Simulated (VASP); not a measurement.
# CeTiGe3: magnetic orders, part 2 of 3

Aim: compare collinear orders of CeTiGe3. The start is a computed cell from the Materials Project.

VASP 6.6.1, plane waves and PAW; the level of theory is named at each step.

Still holding for the runs below: The magnetic state follows from one typed start and may not be the lowest. DFT+U on an f shell has many metastable occupations, and no search among them was made.

So far: Starting point; Magnetic order, 10 atoms, start order ferro.

## 2. Magnetic order, 10 atoms, start order ferro (continued)

Level of this step: PBEsol, DFT+U (Ce f 6 eV), spin-polarised, from parallel moments; plane waves and PAW (Ce, Ti_sv, Ge_d) (VASP).

Spin moment in the PAW sphere by atom:

| atom | spin moment in the PAW sphere (μB) |
| --- | --- |
| Ce1 | 0.621 |
| Ce2 | 0.621 |
| Ti3 | -0.012 |
| Ti4 | -0.012 |
| Ge5 | -0.001 |
| Ge6 | -0.001 |
| Ge7 | -0.001 |
| Ge8 | -0.001 |
| Ge9 | -0.001 |
| Ge10 | -0.001 |

Force by atom:

| atom | x (eV/Å) | y (eV/Å) | z (eV/Å) | size |
| --- | --- | --- | --- | --- |
| Ce1 | 0.000 | 0.000 | 0.000 | 0.000 |
| Ce2 | 0.000 | 0.000 | 0.000 | 0.000 |
| Ti3 | 0.000 | 0.000 | 0.000 | 0.000 |
| Ti4 | 0.000 | 0.000 | 0.000 | 0.000 |
| Ge5 | 0.000 | -0.166 | 0.000 | 0.166 |
| Ge6 | 0.000 | 0.166 | 0.000 | 0.166 |
| Ge7 | 0.144 | 0.083 | 0.000 | 0.166 |
| Ge8 | -0.144 | -0.083 | 0.000 | 0.166 |
| Ge9 | -0.144 | 0.083 | 0.000 | 0.166 |
| Ge10 | 0.144 | -0.083 | 0.000 | 0.166 |

Spin density in the ab plane at fractional z = 0.250, with atoms of Ce and Ge within 0.2 Å of it.

Values in e/Å³, 9 rows by 16 columns, each cell a mean:
```
0.00 0.00 0.00 0.00 0.00 0.01 0.01 0.01 0.01 0.01 0.00 0.00 0.00 0.00 0.00 0.00
0.00 0.00 0.00 0.01 0.02 0.08 0.13 0.09 0.03 0.01 0.00 0.00 0.00 0.00 0.00 0.00
0.00 0.00 0.01 0.06 0.29 0.54 0.49 0.21 0.03 0.01 0.00 0.00 0.00 0.00 0.00 0.00
0.00 0.01 0.02 0.17 0.40 0.42 0.21 0.04 0.01 0.00 0.00 0.00 0.00 0.00 0.00 0.00
0.00 0.01 0.01 0.04 0.06 0.03 0.01 0.00 0.00 0.00 0.00 0.00 0.00 0.00 0.00 0.00
0.00 0.00 0.01 0.01 0.01 0.00 0.00 0.00 0.00 0.00 0.00 0.00 0.00 0.00 0.00 0.00
0.00 0.00 0.00 0.00 0.00 0.00 0.00 0.00 0.00 0.00 0.00 0.00 0.00 0.00 0.00 0.00
0.00 0.00 0.00 0.00 0.00 0.00 0.00 0.00 0.00 0.00 0.00 0.00 0.00 0.00 0.00 0.00
0.00 0.00 0.00 0.00 0.00 0.00 0.00 0.00 0.00 0.00 0.00 0.00 0.00 0.00 0.00 0.00
```
Columns run along a (6.2 Å), rows up along b (6.2 Å). Atoms in or near the plane, at fractional coordinates: Ce at (0.33, 0.67), Ge at (0.80, 0.60), Ge at (0.40, 0.20), Ge at (0.80, 0.20).

Valence density in the ab plane at fractional z = 0.250, with atoms of Ce and Ge within 0.2 Å of it. It is the smooth field of the valence electrons, not physical close to the nuclei.

Ten steps, logarithmic in the rise over the least value, from '_' (0 e/Å³) to '@' (15 e/Å³), each cell a mean:
```
..______....__________....______..
..__________..::....__________....
..______..::====--::________......
..____..--++++++==::______..::--::
..____--++++++++==::____::++****--
..__::==++--==++==..__::++%%@@##==
....--++++++++==::__..==%%@@@@##::
__..--==++++==::____::++%%@@%%==..
__..::------::____..::==****==::..
..____....____....::::::::::::....
..__________..::--::::..::::----::
..________::++##**==::..::++##**--
..______::++%%@@%%==::::**%%@@##==
..____..--##@@@@##--::==%%@@@@##::
..__..::==%%@@%%==::::++%%@@##==..
......::--++++--....::--++++--::..
........::::::........::::::......
```
Columns run along a (6.2 Å), rows up along b (6.2 Å). Atoms in or near the plane, at fractional coordinates: Ce at (0.33, 0.67), Ge at (0.80, 0.60), Ge at (0.40, 0.20), Ge at (0.80, 0.20).

The largest moment at the end is 0.62 μB, and the moments of the cell sum to 1.34 μB.

## 3. Magnetic order, 10 atoms, start order antiferro

This step: PBEsol, DFT+U (Ce f 6 eV), spin-polarised, from moments of both signs; plane waves and PAW (Ce, Ti_sv, Ge_d) (VASP 6.6.1).

INCAR

```
SYSTEM = CeTiGe3
PREC = Normal
ENCUT = 380
EDIFF = 1E-06
NELM = 150
ISMEAR = -1
SIGMA = 0.15
LREAL = .FALSE.
ALGO = Normal
GGA = PS
NBANDS = 83
ISPIN = 2
MAGMOM = 1 -1 0 0 0 0 0 0 0 0
LDAU = .TRUE.
LDAUTYPE = 2
LDAUL = 3 -1 -1
LDAUU = 6 0 0
LDAUJ = 0 0 0
LDAUPRINT = 1
LASPH = .TRUE.
LMAXMIX = 6
AMIX = 0.2
BMIX = 1E-04
AMIX_MAG = 0.8
BMIX_MAG = 1E-04
LORBIT = 11
LWAVE = .FALSE.
LCHARG = .TRUE.
KPAR = 4
```

POSCAR

```
CeTiGe3
1.0
    6.2496957815      0.0000000000      0.0000000000
   -3.1248478908      5.4123953127      0.0000000000
    0.0000000000      0.0000000000      5.8854743101
Ce Ti Ge
2 2 6
Direct
    0.3333333300      0.6666666700      0.2500000000
    0.6666666700      0.3333333300      0.7500000000
    0.0000000000      0.0000000000      0.5000000000
    0.0000000000      0.0000000000      0.0000000000
    0.1978947600      0.3957895200      0.7500000000
    0.8021052400      0.6042104800      0.2500000000
    0.6042104800      0.8021052400      0.7500000000
    0.3957895200      0.1978947600      0.2500000000
    0.1978947600      0.8021052400      0.7500000000
    0.8021052400      0.1978947600      0.2500000000
```

KPOINTS

```
Automatic mesh
0
Gamma
6 6 6
0 0 0
```

The projector-augmented-wave data sets are Ce, Ti_sv and Ge_d (PBE family, release 64).

Started as:

```
$ mpirun -np 4 vasp_std
```

What it wrote:

```text
[banner, memory and clock lines left out]
running    4 mpi-ranks, on    1 nodes
 distrk:  each k-point on    1 cores,    4 groups
 distr:  one band on    1 cores,    1 groups

 POSCAR found type information on POSCAR CeTiGe
 POSCAR found :  3 types and      10 ions
 [... a notice as in an earlier step ...]

 LDA part: xc-table for (Slater+PW92), standard interpolation
 POSCAR, INCAR and KPOINTS ok, starting setup
 FFT: planning ... GRIDC
 FFT: planning ... GRID_SOFT
 FFT: planning ... GRID
 WAVECAR not read
 entering main loop
       N       E                     dE             d eps       ncg     rms          rms(c)
DAV:   1     0.162013886552E+04    0.16201E+04   -0.45265E+04 10484   0.315E+03
DAV:   2     0.398202061909E+03   -0.12219E+04   -0.11359E+04  9296   0.852E+02
DAV:   3     0.606833213897E+00   -0.39760E+03   -0.37176E+03 10262   0.274E+02
DAV:   4    -0.641148633041E+02   -0.64722E+02   -0.63072E+02 12660   0.108E+02
DAV:   5    -0.685501951025E+02   -0.44353E+01   -0.43970E+01 13552   0.290E+01    0.216E+01
DAV:   6    -0.622209121007E+02    0.63293E+01   -0.29028E+01 15645   0.183E+01    0.940E+00
DAV:   7    -0.630060263722E+02   -0.78511E+00   -0.95991E+00 14120   0.951E+00    0.130E+01
DAV:   8    -0.620375133550E+02    0.96851E+00   -0.31630E+00 16968   0.694E+00    0.575E+00
DAV:   9    -0.619173154690E+02    0.12020E+00   -0.14417E+00 12762   0.492E+00    0.248E+00
DAV:  10    -0.619549735771E+02   -0.37658E-01   -0.88975E-01 12736   0.321E+00    0.349E+00
DAV:  11    -0.619561403461E+02   -0.11668E-02   -0.86776E-02 15920   0.101E+00    0.319E+00
DAV:  12    -0.620813683410E+02   -0.12523E+00   -0.51106E-01 14245   0.851E-01    0.476E+00
DAV:  13    -0.619829585473E+02    0.98410E-01   -0.73826E-01 13416   0.879E-01    0.364E+00
DAV:  14    -0.620423787822E+02   -0.59420E-01   -0.10498E+00 13624   0.167E+00    0.462E+00
DAV:  15    -0.620733977595E+02   -0.31019E-01   -0.20633E-01 15000   0.863E-01    0.424E+00
DAV:  16    -0.619143737665E+02    0.15902E+00   -0.26781E-01 14424   0.675E-01    0.285E+00
DAV:  17    -0.619744647245E+02   -0.60091E-01   -0.22827E-01 14864   0.872E-01    0.210E+00
DAV:  18    -0.620030254496E+02   -0.28561E-01   -0.20270E-02 13776   0.290E-01    0.237E+00
DAV:  19    -0.619724355105E+02    0.30590E-01   -0.31636E-01 15064   0.883E-01    0.293E+00
DAV:  20    -0.619529277291E+02    0.19508E-01   -0.15646E-01 14232   0.552E-01    0.176E+00
DAV:  21    -0.619381087100E+02    0.14819E-01   -0.69254E-02 13224   0.391E-01    0.641E-01
DAV:  22    -0.619357954701E+02    0.23132E-02   -0.74451E-03 13717   0.267E-01    0.796E-01
DAV:  23    -0.619374816031E+02   -0.16861E-02   -0.11222E-02 12656   0.325E-01    0.256E-01
DAV:  24    -0.619387282808E+02   -0.12467E-02   -0.38970E-03 13992   0.135E-01    0.300E-01
DAV:  25    -0.619384770254E+02    0.25126E-03   -0.10830E-03 12552   0.995E-02    0.124E-01
DAV:  26    -0.619384324731E+02    0.44552E-04   -0.34879E-04 13520   0.398E-02    0.624E-02
DAV:  27    -0.619384120860E+02    0.20387E-04   -0.53978E-05 11544   0.186E-02    0.375E-02
DAV:  28    -0.619383970579E+02    0.15028E-04   -0.64287E-05 11706   0.125E-02    0.280E-02
DAV:  29    -0.619383787919E+02    0.18266E-04   -0.51404E-05 11008   0.156E-02    0.325E-02
DAV:  30    -0.619383730669E+02    0.57249E-05   -0.17107E-05 10304   0.797E-03    0.300E-02
DAV:  31    -0.619383690459E+02    0.40210E-05   -0.55655E-06  8208   0.414E-03    0.291E-02
DAV:  32    -0.619383654523E+02    0.35936E-05   -0.11329E-05  9096   0.608E-03    0.245E-02
DAV:  33    -0.619383603194E+02    0.51329E-05   -0.19141E-05 10360   0.618E-03    0.189E-02
DAV:  34    -0.619383570940E+02    0.32254E-05   -0.95232E-06  8544   0.440E-03    0.160E-02
DAV:  35    -0.619383535112E+02    0.35828E-05   -0.23355E-05  9272   0.634E-03    0.120E-02
DAV:  36    -0.619383517594E+02    0.17518E-05   -0.12223E-05 10336   0.539E-03    0.861E-03
DAV:  37    -0.619383518620E+02   -0.10259E-06   -0.98855E-07  6930   0.314E-03
   1 F= -.61938352E+02 E0= -.61594544E+02  d E =-.687616E+00  mag=     0.0000
```

The job ended after 2.5 min (4 MPI ranks of Intel Xeon 6975P-C (Granite Rapids), shared host; peak memory 2 GiB; 10 min of CPU time).

From OUTCAR (step 3):

```text
 Found     28 irreducible k-points:

   NELECT =     132.0000    total number of electrons

atom =   1  type =  1  l = 3

 onsite density matrix

spin component  1

  0.1170  0.0000 -0.0000 -0.0000  0.0000  0.0000  0.0000
  0.0000  0.0144  0.0000  0.0000  0.0000  0.0000  0.0000
 -0.0000  0.0000  0.1312 -0.0000 -0.0000 -0.0000 -0.0000
 -0.0000  0.0000 -0.0000  0.1367  0.0000 -0.0000 -0.0000
  0.0000  0.0000 -0.0000  0.0000  0.1312 -0.0000 -0.0000
  0.0000  0.0000 -0.0000 -0.0000 -0.0000  0.0144 -0.0000
  0.0000  0.0000 -0.0000 -0.0000 -0.0000 -0.0000  0.1200

spin component  2

  0.0199  0.0000 -0.0000  0.0000  0.0000  0.0000  0.0000
  0.0000  0.0105  0.0000  0.0000  0.0000  0.0000 -0.0000
 -0.0000  0.0000  0.0200  0.0000 -0.0000  0.0000 -0.0000
  0.0000  0.0000  0.0000  0.0135 -0.0000 -0.0000 -0.0000
  0.0000  0.0000 -0.0000 -0.0000  0.0200  0.0000 -0.0000
  0.0000  0.0000  0.0000 -0.0000  0.0000  0.0105 -0.0000
  0.0000 -0.0000 -0.0000 -0.0000 -0.0000 -0.0000  0.0203

 occupancies and eigenvectors

  o =  0.0105  v =  0.0000  0.0000  0.0000  0.0000  0.0000  0.0000  0.0000 -0.0000  1.0000  0.0000 -0.0000  0.0000 -0.0096 -0.0000      0.0000  0.0000  0.0000  0.0000  0.0000  0.0000  0.0000  0.0000  0.0000  0.0000  0.0000  0.0000  0.0000  0.0000
  o =  0.0105  v =  0.0000  0.0000  0.0000  0.0000  0.0000  0.0000  0.0000 -0.0000  0.0096 -0.0000  0.0000 -0.0000  1.0000  0.0000      0.0000  0.0000  0.0000  0.0000  0.0000  0.0000  0.0000  0.0000  0.0000  0.0000  0.0000  0.0000  0.0000  0.0000
  o =  0.0135  v =  0.0000  0.0000  0.0000  0.0000  0.0000  0.0000  0.0000  0.0000 -0.0000  0.0000 -1.0000 -0.0000  0.0000 -0.0000      0.0000  0.0000  0.0000  0.0000  0.0000  0.0000  0.0000  0.0000  0.0000  0.0000  0.0000  0.0000  0.0000  0.0000
  o =  0.0144  v =  0.0000 -0.9978  0.0000  0.0000  0.0000  0.0661 -0.0000  0.0000  0.0000  0.0000  0.0000  0.0000  0.0000  0.0000      0.0000  0.0000  0.0000  0.0000  0.0000  0.0000  0.0000  0.0000  0.0000  0.0000  0.0000  0.0000  0.0000  0.0000
  o =  0.0144  v = -0.0000  0.0661  0.0000  0.0000 -0.0000  0.9978  0.0000  0.0000  0.0000  0.0000  0.0000  0.0000  0.0000  0.0000      0.0000  0.0000  0.0000  0.0000  0.0000  0.0000  0.0000  0.0000  0.0000  0.0000  0.0000  0.0000  0.0000  0.0000
  o =  0.0199  v =  0.0000  0.0000  0.0000  0.0000  0.0000  0.0000  0.0000 -1.0000 -0.0000 -0.0000 -0.0000  0.0000 -0.0000  0.0000      0.0000  0.0000  0.0000  0.0000  0.0000  0.0000  0.0000  0.0000  0.0000  0.0000  0.0000  0.0000  0.0000  0.0000
  o =  0.0200  v =  0.0000  0.0000  0.0000  0.0000  0.0000  0.0000  0.0000  0.0000 -0.0000  0.7309 -0.0000  0.6824  0.0000  0.0000      0.0000  0.0000  0.0000  0.0000  0.0000  0.0000  0.0000  0.0000  0.0000  0.0000  0.0000  0.0000  0.0000  0.0000
  o =  0.0200  v =  0.0000  0.0000  0.0000  0.0000  0.0000  0.0000  0.0000  0.0000  0.0000 -0.6824 -0.0000  0.7309 -0.0000 -0.0000      0.0000  0.0000  0.0000  0.0000  0.0000  0.0000  0.0000  0.0000  0.0000  0.0000  0.0000  0.0000  0.0000  0.0000
  o =  0.0203  v =  0.0000  0.0000  0.0000  0.0000  0.0000  0.0000  0.0000 -0.0000 -0.0000  0.0000  0.0000  0.0000  0.0000 -1.0000      0.0000  0.0000  0.0000  0.0000  0.0000  0.0000  0.0000  0.0000  0.0000  0.0000  0.0000  0.0000  0.0000  0.0000
  o =  0.1170  v = -1.0000 -0.0000 -0.0000 -0.0000  0.0000 -0.0000  0.0000  0.0000  0.0000  0.0000  0.0000  0.0000  0.0000  0.0000      0.0000  0.0000  0.0000  0.0000  0.0000  0.0000  0.0000  0.0000  0.0000  0.0000  0.0000  0.0000  0.0000  0.0000
  o =  0.1200  v =  0.0000 -0.0000  0.0000  0.0000  0.0000 -0.0000  1.0000  0.0000  0.0000  0.0000  0.0000  0.0000  0.0000  0.0000      0.0000  0.0000  0.0000  0.0000  0.0000  0.0000  0.0000  0.0000  0.0000  0.0000  0.0000  0.0000  0.0000  0.0000
  o =  0.1312  v = -0.0000 -0.0000 -0.7310  0.0000 -0.6824  0.0000  0.0000  0.0000  0.0000  0.0000  0.0000  0.0000  0.0000  0.0000      0.0000  0.0000  0.0000  0.0000  0.0000  0.0000  0.0000  0.0000  0.0000  0.0000  0.0000  0.0000  0.0000  0.0000
  o =  0.1312  v =  0.0000 -0.0000 -0.6824  0.0000  0.7310  0.0000  0.0000  0.0000  0.0000  0.0000  0.0000  0.0000  0.0000  0.0000      0.0000  0.0000  0.0000  0.0000  0.0000  0.0000  0.0000  0.0000  0.0000  0.0000  0.0000  0.0000  0.0000  0.0000
  o =  0.1367  v = -0.0000  0.0000  0.0000  1.0000  0.0000 -0.0000 -0.0000  0.0000  0.0000  0.0000  0.0000  0.0000  0.0000  0.0000      0.0000  0.0000  0.0000  0.0000  0.0000  0.0000  0.0000  0.0000  0.0000  0.0000  0.0000  0.0000  0.0000  0.0000

atom =   2  type =  1  l = 3

 onsite density matrix

spin component  1

  0.0199 -0.0000 -0.0000  0.0000  0.0000  0.0000  0.0000
 -0.0000  0.0105  0.0000  0.0000  0.0000  0.0000  0.0000
 -0.0000  0.0000  0.0200  0.0000 -0.0000  0.0000 -0.0000
  0.0000  0.0000  0.0000  0.0135 -0.0000 -0.0000 -0.0000
  0.0000  0.0000 -0.0000 -0.0000  0.0200  0.0000 -0.0000
  0.0000  0.0000  0.0000 -0.0000  0.0000  0.0105 -0.0000
  0.0000  0.0000 -0.0000 -0.0000 -0.0000 -0.0000  0.0203

spin component  2

  0.1170 -0.0000 -0.0000 -0.0000  0.0000  0.0000  0.0000
 -0.0000  0.0144 -0.0000  0.0000  0.0000  0.0000  0.0000
 -0.0000 -0.0000  0.1312 -0.0000 -0.0000  0.0000 -0.0000
 -0.0000  0.0000 -0.0000  0.1367  0.0000 -0.0000 -0.0000
  0.0000  0.0000 -0.0000  0.0000  0.1312  0.0000 -0.0000
  0.0000  0.0000  0.0000 -0.0000  0.0000  0.0144 -0.0000
[...]
o =  0.0203  v = -0.0000  0.0000  0.0000  0.0000  0.0000  0.0000 -1.0000  0.0000  0.0000  0.0000  0.0000  0.0000  0.0000  0.0000      0.0000  0.0000  0.0000  0.0000  0.0000  0.0000  0.0000  0.0000  0.0000  0.0000  0.0000  0.0000  0.0000  0.0000
  o =  0.1170  v =  0.0000  0.0000  0.0000  0.0000  0.0000  0.0000  0.0000 -1.0000  0.0000 -0.0000 -0.0000  0.0000 -0.0000  0.0000      0.0000  0.0000  0.0000  0.0000  0.0000  0.0000  0.0000  0.0000  0.0000  0.0000  0.0000  0.0000  0.0000  0.0000
  o =  0.1200  v =  0.0000  0.0000  0.0000  0.0000  0.0000  0.0000  0.0000  0.0000 -0.0000  0.0000  0.0000  0.0000 -0.0000  1.0000      0.0000  0.0000  0.0000  0.0000  0.0000  0.0000  0.0000  0.0000  0.0000  0.0000  0.0000  0.0000  0.0000  0.0000
  o =  0.1312  v =  0.0000  0.0000  0.0000  0.0000  0.0000  0.0000  0.0000  0.0000 -0.0000  0.7310 -0.0000  0.6824  0.0000 -0.0000      0.0000  0.0000  0.0000  0.0000  0.0000  0.0000  0.0000  0.0000  0.0000  0.0000  0.0000  0.0000  0.0000  0.0000
  o =  0.1312  v =  0.0000  0.0000  0.0000  0.0000  0.0000  0.0000  0.0000  0.0000 -0.0000 -0.6824  0.0000  0.7310 -0.0000  0.0000      0.0000  0.0000  0.0000  0.0000  0.0000  0.0000  0.0000  0.0000  0.0000  0.0000  0.0000  0.0000  0.0000  0.0000
  o =  0.1367  v =  0.0000  0.0000  0.0000  0.0000  0.0000  0.0000  0.0000 -0.0000  0.0000  0.0000  1.0000  0.0000 -0.0000 -0.0000      0.0000  0.0000  0.0000  0.0000  0.0000  0.0000  0.0000  0.0000  0.0000  0.0000  0.0000  0.0000  0.0000  0.0000

 E-fermi :   7.8632

 spin component 1
 k-point     1 :       0.0000    0.0000    0.0000
  band No.  band energies     occupation
    ...
     61       5.9765      1.00000
     62       6.3447      0.99996
     63       6.3447      0.99996
     64       7.2350      0.98504
     65       7.5393      0.89652
     66       7.9935      0.29549
     67       7.9935      0.29548
     68       8.0508      0.22250
     69       8.3285      0.04303
     70       8.3285      0.04303
    ...

 k-point     2 :       0.1667    0.0000    0.0000
  band No.  band energies     occupation
    ...
     62       6.3867      0.99995
     63       6.5376      0.99985
     64       7.3369      0.97093
     65       7.3546      0.96741
     66       7.7080      0.73782
     67       8.0320      0.24502
     68       8.2153      0.08725
     69       8.3073      0.04923
     70       8.3170      0.04628
     71       8.4089      0.02562
    ...

 k-point     3 :       0.3333    0.0000    0.0000
  band No.  band energies     occupation
    ...
     61       5.8574      1.00000
     62       6.3328      0.99996
     63       6.6741      0.99964
     64       6.8104      0.99911
     65       7.2560      0.98284
     66       8.0289      0.24884
     67       8.0316      0.24552
     68       8.2227      0.08341
     69       8.2970      0.05255
     70       8.2986      0.05200
    ...

 k-point     4 :       0.5000    0.0000    0.0000
  band No.  band energies     occupation
    ...
     61       6.2862      0.99997
     62       6.3729      0.99995
     63       6.4860      0.99990
     64       6.5234      0.99987
     65       6.9203      0.99814
     66       7.9722      0.32589
     67       8.1409      0.13565
     68       8.2033      0.09387
     69       8.2751      0.06031
     70       8.2940      0.05355
    ...

  Total       -4.5317604     -4.5317604     -6.5728105      0.0000000      0.0000000      0.0000000
  in kB      -36.4709995    -36.4709995    -52.8970968      0.0000000      0.0000000      0.0000000
  external PRESSURE =     -41.9463653 kB  Pullay stress =       0.0000000 kB

 POSITION                                       TOTAL-FORCE (eV/Angst)
 -----------------------------------------------------------------------------------
     -0.00000      3.60826      1.47137        -0.000000      0.000000      0.000000
      3.12485      1.80413      4.41411         0.000000      0.000000      0.000000
      0.00000      0.00000      2.94274        -0.000000      0.000000      0.000000
      0.00000      0.00000      0.00000        -0.000000      0.000000      0.000000
     -0.00000      2.14217      4.41411         0.000000     -0.145981      0.000000
      3.12485      3.27023      1.47137        -0.000000      0.145981     -0.000000
      1.26967      4.34131      4.41411         0.126423      0.072990     -0.000000
      1.85517      1.07108      1.47137        -0.126423     -0.072990      0.000000
     -1.26967      4.34131      4.41411        -0.126423      0.072990     -0.000000
      4.39452      1.07108      1.47137         0.126423     -0.072990      0.000000
 -----------------------------------------------------------------------------------
    total drift:                               -0.000044      0.000025      0.000000

  FREE ENERGIE OF THE ION-ELECTRON SYSTEM (eV)
  ---------------------------------------------------
  free  energy   TOTEN  =       -61.9383518620 eV

  energy  without entropy=      -61.2507358556  energy(sigma->0) =      -61.59454386

 total charge
# of ion       s       p       d       f       tot
--------------------------------------------------
    1        1.971   5.700   0.958   0.777   9.406
    2        1.971   5.700   0.958   0.777   9.406
    3        2.170   6.130   2.015   0.000  10.315
    4        2.170   6.130   2.015   0.000  10.315
    5        1.145   1.256  10.025   0.000  12.426
    6        1.145   1.256  10.025   0.000  12.426
    7        1.145   1.256  10.025   0.000  12.426
    8        1.145   1.256  10.025   0.000  12.426
    9        1.145   1.256  10.025   0.000  12.426
   10        1.145   1.256  10.025   0.000  12.426
--------------------------------------------------
tot         15.153  31.199  66.093   1.554 113.999

 magnetization (x)
# of ion       s       p       d       f       tot
--------------------------------------------------
    1       -0.001  -0.002   0.020   0.550   0.567
    2        0.001   0.002  -0.020  -0.550  -0.567
    3        0.000   0.000   0.000   0.000   0.000
    4        0.000   0.000   0.000   0.000   0.000
    5        0.000  -0.001  -0.000   0.000  -0.001
    6       -0.000   0.001   0.000   0.000   0.001
    7        0.000  -0.001  -0.000   0.000  -0.001
    8       -0.000   0.001   0.000   0.000   0.001
    9        0.000  -0.001  -0.000   0.000  -0.001
   10       -0.000   0.001   0.000   0.000   0.001
--------------------------------------------------
tot          0.000   0.000   0.000   0.000   0.000

[... 9 parts as in an earlier step ...]

[... 4 further parts left out ...]
```

This step gave:

```yaml
free_energy_toten: -61.9384 eV
energy_at_zero_smearing: -61.5945 eV
fermi_energy: 7.863 eV
```

Spin moment in the PAW sphere by atom:

| atom | spin moment in the PAW sphere (μB) |
| --- | --- |
| Ce1 | 0.567 |
| Ce2 | -0.567 |
| Ti3 | 0.000 |
| Ti4 | 0.000 |
| Ge5 | -0.001 |
| Ge6 | 0.001 |
| Ge7 | -0.001 |
| Ge8 | 0.001 |
| Ge9 | -0.001 |
| Ge10 | 0.001 |

Force by atom:

| atom | x (eV/Å) | y (eV/Å) | z (eV/Å) | size |
| --- | --- | --- | --- | --- |
| Ce1 | 0.000 | 0.000 | 0.000 | 0.000 |
| Ce2 | 0.000 | 0.000 | 0.000 | 0.000 |
| Ti3 | 0.000 | 0.000 | 0.000 | 0.000 |
| Ti4 | 0.000 | 0.000 | 0.000 | 0.000 |
| Ge5 | 0.000 | -0.146 | 0.000 | 0.146 |
| Ge6 | 0.000 | 0.146 | 0.000 | 0.146 |
| Ge7 | 0.126 | 0.073 | 0.000 | 0.146 |
| Ge8 | -0.126 | -0.073 | 0.000 | 0.146 |
| Ge9 | -0.126 | 0.073 | 0.000 | 0.146 |
| Ge10 | 0.126 | -0.073 | 0.000 | 0.146 |

[end of part 2 of 3]

[Lines on the potential files, build, host, timing and source positions are cut from VASP's logs without a mark.]

[Logs are printed without paths, hosts, clocks, repeated set-up lines and the standing remarks that a program may print on its own settings, such as how far it seeks lower states.]

[Hosts, paths, dates, database ids (printed as entryN), source tags and the programs' standing remarks are cut or masked in the printed files.]

[Runs that stopped without an error message from VASP are left out.]

[In band tables of VASP the shares of atoms and orbitals are scaled to a sum of 1 inside the atoms' spheres.]
